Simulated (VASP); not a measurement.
# TiNCl in VASP: single point with PBEsol

Aim: the single point of TiNCl with PBEsol.

Program: VASP 6.6.1. These are calculated values, not measurements. Logs are shortened: lines on timing, memory, paths and dates and some standing lists are left out, and cuts for length are marked.

## (1) The cell of the first run

The cell holds a slab with vacuum, 6 atoms: a = 3.213 Å, b = 3.902 Å, c = 33.500 Å, α = 90.00°, β = 90.00°, γ = 90.00°.

## (2) Single point, PBEsol

File INCAR:

```
SYSTEM = TiNCl
  PREC = Accurate
  ENCUT = 520
  EDIFF = 1E-6
  ISMEAR = 0
  SIGMA = 0.01
  LREAL = .FALSE.
  LASPH = .TRUE.
  NELM = 80
  ALGO = Normal
  ISIF = 2
  LWAVE = .FALSE.
  LCHARG = .FALSE.
  LDIPOL = .TRUE.
  IDIPOL = 3
  DIPOL = 0.5 0.5 0.500
  GGA = PS
  NBANDS = 33
  LUSENCCL = .FALSE.
```

File KPOINTS:

```
regular mesh
0
G
  6 4 1
  0 0 0
```

File POSCAR:

```
TiNCl
1.0
    3.2132973075      0.0000000000      0.0000000000
    0.0000000000      3.9022373204      0.0000000000
    0.0000000000      0.0000000000     33.5000000000
Cl Ti N
2 2 2
Direct
    0.0000000000      0.0000000000      0.4228414415
    0.5000000000      0.5000000000      0.5771585585
    0.5000000000      0.0000000000      0.4771591030
    0.0000000000      0.5000000000      0.5228408970
    0.5000000000      0.5000000000      0.4883901801
    0.0000000000      0.0000000000      0.5116098199
```

Potentials or basis: VASP PAW PBE potentials, release 64 (Cl, Ti_sv, N).

Run with:

```
> cat potpaw_PBE.64/Cl/POTCAR potpaw_PBE.64/Ti_sv/POTCAR potpaw_PBE.64/N/POTCAR > POTCAR
> mpirun -np 1 vasp_std > vasp.out
```

OUTCAR:

```text
SYSTEM = TiNCl
   PREC = Accurate
   ENCUT = 520
   EDIFF = 1E-6
   ISMEAR = 0
   LREAL = .FALSE.
   LASPH = .TRUE.
   NELM = 80
   ISIF = 2
   GGA = PS

 ion  position               nearest neighbor table
   1  0.000  0.000  0.423-   3 2.43   3 2.43
   2  0.500  0.500  0.577-   4 2.43   4 2.43
   3  0.500  0.000  0.477-   6 1.98   6 1.98   5 1.99   5 1.99   1 2.43   1 2.43
   4  0.000  0.500  0.523-   5 1.98   5 1.98   6 1.99   6 1.99   2 2.43   2 2.43
   5  0.500  0.500  0.488-   4 1.98   4 1.98   3 1.99   3 1.99
   6  0.000  0.000  0.512-   3 1.98   3 1.98   4 1.99   4 1.99

  LATTYP: Found a simple orthorhombic cell.
 ALAT       =     3.2132973075
 B/A-ratio  =     1.2144028227
 C/A-ratio  =    10.4254280865

  Lattice vectors:

 A1 = (   3.2132973075,   0.0000000000,   0.0000000000)
 A2 = (   0.0000000000,   3.9022373204,   0.0000000000)
 A3 = (   0.0000000000,   0.0000000000,  33.5000000000)

Analysis of symmetry for initial positions (statically):
=====================================================================
 Subroutine PRICEL returns:
 Original cell was already a primitive cell.

 Routine SETGRP: Setting up the symmetry group for a
 simple orthorhombic supercell.

 Subroutine GETGRP returns: Found  8 space group operations
 (whereof  4 operations were pure point group operations)
 out of a pool of  8 trial point group operations.

The static configuration has the point symmetry C_2v.
 The point group associated with its full space group is D_2h.

Analysis of symmetry for dynamics (positions and initial velocities):
=====================================================================
 Subroutine PRICEL returns:
 Original cell was already a primitive cell.

 Routine SETGRP: Setting up the symmetry group for a
 simple orthorhombic supercell.

 Subroutine GETGRP returns: Found  8 space group operations
 (whereof  4 operations were pure point group operations)
 out of a pool of  8 trial point group operations.

The dynamic configuration has the point symmetry C_2v.
 The point group associated with its full space group is D_2h.

 Subroutine INISYM returns: Found  8 space group operations
 (whereof  4 operations are pure point group operations),
 and found     1 'primitive' translations

----------------------------------------------------------------------------------------

                                     Primitive cell

  volume of cell :     420.0581

  direct lattice vectors                    reciprocal lattice vectors
     3.213297307  0.000000000  0.000000000     0.311206809  0.000000000  0.000000000
     0.000000000  3.902237320  0.000000000     0.000000000  0.256263245  0.000000000
     0.000000000  0.000000000 33.500000000     0.000000000  0.000000000  0.029850746

  length of vectors
     3.213297307  3.902237320 33.500000000     0.311206809  0.256263245  0.029850746

  position of ions in fractional coordinates (direct lattice)
     0.000000000  0.000000000  0.422841441
     0.500000000  0.500000000  0.577158559
     0.500000000  0.000000000  0.477159103
     0.000000000  0.500000000  0.522840897
     0.500000000  0.500000000  0.488390180
     0.000000000  0.000000000  0.511609820

  ion indices of the primitive-cell ions
   primitive index   ion index
                 1           1
                 2           2
                 3           3
                 4           4
                 5           5
                 6           6

----------------------------------------------------------------------------------------

 KPOINTS: regular mesh

Automatic generation of k-mesh.
 Grid dimensions read from file:
 generate k-points for:    6    4    1

 Generating k-lattice:

  Cartesian coordinates                     Fractional coordinates (reciprocal lattice)
     0.051867801  0.000000000  0.000000000     0.166666667  0.000000000  0.000000000
     0.000000000  0.064065811  0.000000000     0.000000000  0.250000000  0.000000000
     0.000000000  0.000000000  0.029850746     0.000000000  0.000000000  1.000000000

  Length of vectors
     0.051867801  0.064065811  0.029850746

  Shift w.r.t. Gamma in fractional coordinates (k-lattice)
     0.000000000  0.000000000  0.000000000

 Subroutine IBZKPT returns following result:
 ===========================================

 Found     12 irreducible k-points:

 Following reciprocal coordinates:
            Coordinates               Weight
  0.000000  0.000000  0.000000      1.000000
  0.166667  0.000000  0.000000      2.000000
  0.333333  0.000000  0.000000      2.000000
  0.500000  0.000000  0.000000      1.000000
  0.000000  0.250000  0.000000      2.000000
  0.166667  0.250000  0.000000      4.000000
  0.333333  0.250000  0.000000      4.000000
  0.500000  0.250000  0.000000      2.000000
  0.000000  0.500000  0.000000      1.000000
  0.166667  0.500000  0.000000      2.000000
  0.333333  0.500000  0.000000      2.000000
  0.500000  0.500000  0.000000      1.000000
   k-points           NKPTS =     12   k-points in BZ     NKDIM =     12   number of bands    NBANDS=     33
   number of dos      NEDOS =    301   number of ions     NIONS =      6
   total plane-waves  NPLWV = 180000
   dimension x,y,z NGX =    24 NGY =   30 NGZ =  250
   dimension x,y,z NGXF=    48 NGYF=   60 NGZF=  500
   ions per type =               2   2   2
   NGX,Y,Z   is equivalent  to a cutoff of  12.42, 12.78, 12.41 a.u.
   NGXF,Y,Z  is equivalent  to a cutoff of  24.83, 25.56, 24.81 a.u.
 SYSTEM =  TiNCl
   PREC   = accura    normal or accurate (medium, high low for compatibility)
   ISTART =      0    job   : 0-new  1-cont  2-samecut
   ICHARG =      2    charge: 1-file 2-atom 10-const
   ISPIN  =      1    spin polarized calculation?
   LNONCOLLINEAR =      F non collinear calculations
   LSORBIT =      F    spin-orbit coupling
   LASPH  =      T    aspherical Exc in radial PAW
   ENCUT  =  520.0 eV  38.22 Ry    6.18 a.u.   5.97  7.26 62.29*2*pi/ulx,y,z
   NELM   =     80;   NELMIN=  2; NELMDL= -5     # of ELM steps
   EDIFF  = 0.1E-05   stopping-criterion for ELM
   LREAL  =      F    real-space projection
   EDIFFG = 0.1E-04   stopping-criterion for IOM
   NSW    =      0    number of steps for IOM
   IBRION =     -1    ionic relax: 0-MD 1-quasi-New 2-CG
   NFREE  =      0    steps in history (QN), initial steepest desc. (CG)
   ISIF   =      2    stress and relaxation
   ISYM   =      2    0-nonsym 1-usesym 2-fastsym
   POTIM  = 0.5000    time-step for ionic-motion
   TEBEG  =    0.0;   TEEND  =   0.0 temperature during run
   PSTRESS=    0.0 pullay stress
   NELECT =      48.0000    total number of electrons
   NUPDOWN=      -1.0000    fix difference up-down
   EMIN   =  10.00;   EMAX   =-10.00  energy-range for DOS
   EFERMI =   0.00;   METHOD = LEGACY
   ISMEAR =     0;   SIGMA  =   0.01  broadening in eV -4-tet -1-fermi 0-gaus
   EFERMI_NEDOS =   21; number of points for ismear=-14 and -15
   IALGO  =     38    algorithm
   IMIX   =      4    mixing-type and parameters
     AMIX     =   0.40;   BMIX     =  1.00
     AMIX_MAG =   1.60;   BMIX_MAG =  1.00
  volume/ion in A,a.u.               =      70.01       472.45
  Fermi-wavevector in a.u.,A,eV,Ry     =   0.794424  1.501243  8.586756  0.631109
  Thomas-Fermi vector in A             =   1.900553
   LORBIT       =      0    0 simple, 1 ext, 2 COOP (PROOUT), +10 PAW based schemes
   GGA     = PS    functional components
   LHFCALC =     F    Hartree Fock is set to
   AEXX    =    0.0000 exact exchange contribution
   IVDW    =     0    specifies the selected vdW correction
   LEPSILON=     F    determine dielectric tensor
   LRPA    =     F    only Hartree local field effects (RPA)
 non-spin polarized calculation
 Gauss-broadening in eV      SIGMA  =   0.01
  energy-cutoff  :      520.00
  volume of cell :      420.06
 maximum number of plane-waves:     11404
 NGX is ok and might be reduce to    24
   NGX = 11   NGY = 15   NGZ =125

 dipolmoment           0.000000      0.000000      0.000000 electrons x Angstroem

 number of electron      47.9999996 magnetization

 dipolmoment           0.000000      0.000000     -0.000000 electrons x Angstroem

 Free energy of the ion-electron system (eV)
  ---------------------------------------------------
  ext. energy  EPLUGINS =         0.00000000
  ---------------------------------------------------
  free energy    TOTEN  =       -47.64817189 eV

  energy without entropy =      -47.64817189  energy(sigma->0) =      -47.64817189

 E-fermi :  -3.8837     XC(G=0):  -2.5921

 val. band max:       -3.9557416874   @ k =   0.0000   0.0000   0.0000
 cond. band min:      -3.4266969668   @ k =   0.0000   0.0000   0.0000
 fundamental gap:      0.5290447206
 Fermi energy:        -3.8836983211

 k-point     1 :       0.0000    0.0000    0.0000
  band No.  band energies     occupation
      1     -61.0271      2.00000
      2     -60.9438      2.00000
      3     -37.5027      2.00000
      4     -37.4868      2.00000
      5     -37.3495      2.00000
      6     -37.3330      2.00000
[... 25 lines left out ...]
     32       0.6996      0.00000
     33       0.7651      0.00000

 k-point     2 :       0.1667    0.0000    0.0000
  band No.  band energies     occupation
      1     -61.0177      2.00000
      2     -60.9455      2.00000
      3     -37.5028      2.00000
      4     -37.4641      2.00000
      5     -37.4223      2.00000
      6     -37.3040      2.00000
[... 25 lines left out ...]
     32       0.4464      0.00000
     33       0.7948      0.00000
[... 322 lines left out ...]
     32       0.5325      0.00000
     33       2.4244      0.00000

 k-point    12 :       0.5000    0.5000    0.0000
  band No.  band energies     occupation
      1     -60.9688      2.00000
      2     -60.9688      2.00000
      3     -37.6164      2.00000
      4     -37.6164      2.00000
      5     -37.3805      2.00000
      6     -37.3805      2.00000
[... 25 lines left out ...]
     32       0.2422      0.00000
     33       2.2731      0.00000

------------------------ aborting loop because EDIFF is reached ----------------------------------------

 vacuum level on the upper side and lower side of the slab       (xc-potential included)        -0.119        -0.119

  FORCE on cell =-STRESS in cart. coord.  units (eV):
  Direction    XX          YY          ZZ          XY          YZ          ZX
  --------------------------------------------------------------------------------------
  -------------------------------------------------------------------------------------
  Total        1.2681863      1.1217238      0.4350469      0.0000000      0.0000000      0.0000000
  in kB        4.8370910      4.2784566      1.6593470      0.0000000      0.0000000      0.0000000
  external PRESSURE =       3.5916315 kB  Pullay stress =       0.0000000 kB

 VOLUME and BASIS-vectors are now :
 -----------------------------------------------------------------------------
  energy-cutoff  :      520.00
  volume of cell :      420.06
      direct lattice vectors                 reciprocal lattice vectors
     3.213297307  0.000000000  0.000000000     0.311206809  0.000000000  0.000000000
     0.000000000  3.902237320  0.000000000     0.000000000  0.256263245  0.000000000
     0.000000000  0.000000000 33.500000000     0.000000000  0.000000000  0.029850746

 POSITION                                       TOTAL-FORCE (eV/Angst)
 -----------------------------------------------------------------------------------
      0.00000      0.00000     14.16519         0.000000      0.000000     -0.070782
      1.60665      1.95112     19.33481         0.000000      0.000000      0.070782
      1.60665      0.00000     15.98483         0.000000      0.000000     -0.035333
      0.00000      1.95112     17.51517         0.000000      0.000000      0.035333
      1.60665      1.95112     16.36107         0.000000      0.000000     -0.101004
      0.00000      0.00000     17.13893         0.000000      0.000000      0.101004
 -----------------------------------------------------------------------------------
    total drift:                                0.000000      0.000000     -0.000000

  FREE ENERGIE OF THE ION-ELECTRON SYSTEM (eV)
  ---------------------------------------------------
  free  energy   TOTEN  =       -47.6481718896 eV

  energy  without entropy=      -47.6481718896  energy(sigma->0) =      -47.64817189

 vacuum level on the upper side and lower side of the slab         2.305         2.305
```

Wall time 81 s (1 × NVIDIA H100 80GB with 1 thread of AMD EPYC 7R13 (Zen 3), shared host); peak memory 1.5 GiB.

What came out:

| Quantity | Value |
| --- | --- |
| Free energy | -47.6482 eV |
| Largest force | 0.101 eV/Å |
| Band gap on the k mesh | 0.53 eV |

Forces on the atoms (eV/Å):
```
Cl   0.000  0.000 -0.071
Cl   0.000  0.000  0.071
Ti   0.000  0.000 -0.035
Ti   0.000  0.000  0.035
N    0.000  0.000 -0.101
N    0.000  0.000  0.101
```

Caveat: the PAW data sets were made with another functional, which shifts forces and pressure a little.
